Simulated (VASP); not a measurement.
A run of VASP 6.6.1 is set up as follows.

File INCAR:

```
SYSTEM = TaSe2
PREC = Accurate
ENCUT = 600
EDIFF = 1E-7
ISMEAR = 0
SIGMA = 0.03
LREAL = .False.
LASPH = .True.
NELM = 150
ALGO = Normal
ISIF = 3
LWAVE = .False.
LCHARG = .False.
ISPIN = 2
MAGMOM = 0 0 1
LORBIT = 11
LMAXMIX = 4
GGA = PE
IBRION = 2
NSW = 90
EDIFFG = -0.005
AMIX = 0.2
BMIX = 1E-4
AMIX_MAG = 0.8
BMIX_MAG = 1E-4
LATTICE_CONSTRAINTS = .TRUE. .TRUE. .FALSE.
```

File KPOINTS:

```
Automatic mesh
0
Gamma
  12 12 1
  0 0 0
```

POSCAR

```
TaSe2                                   
1.0
    3.4723938966     -0.0000000000      0.0000000000
   -1.7361969433      3.0071813257      0.0000000000
    0.0000000000      0.0000000000     21.3311946100
  Se              Ta            
     2     1
Direct
     0.3333333300000021    0.6666666599999971    0.4213655140989307
     0.3333333300000021    0.6666666599999971    0.5786344859010693
     0.6666666699999979    0.3333333400000029    0.5000000000000000
```

Potentials or basis: VASP PAW PBE potentials, release 64 (Se, Ta_pv).

Command:

```bash
$ cat potpaw_PBE.64/Se/POTCAR potpaw_PBE.64/Ta_pv/POTCAR > POTCAR
$ mpirun -np 1 vasp_std > vasp.out
```

Q: Predict the band gap on the k mesh.

A: None (metal or under the smearing width).

Q: Predict the net moment.

A: -0.01 μB per cell.

Final structure:
```
CELL_PARAMETERS angstrom
3.47239 0.00000 0.00000
-1.73620 3.00718 0.00000
0.00000 0.00000 21.33119
ATOMIC_POSITIONS crystal
Se 0.33333 0.66667 0.42137
Se 0.33333 0.66667 0.57863
Ta 0.66667 0.33333 0.50000
```

Caveat: the relaxation stopped at its first step, so nothing moved. Spin-orbit coupling is left out, which matters for the levels of Ta.

The PBE cell relaxation behind this (3 atoms in its input) needed 2.6 min of wall time on one MPI rank of Intel Xeon Platinum 8488C (Sapphire Rapids). The host was shared with other jobs.
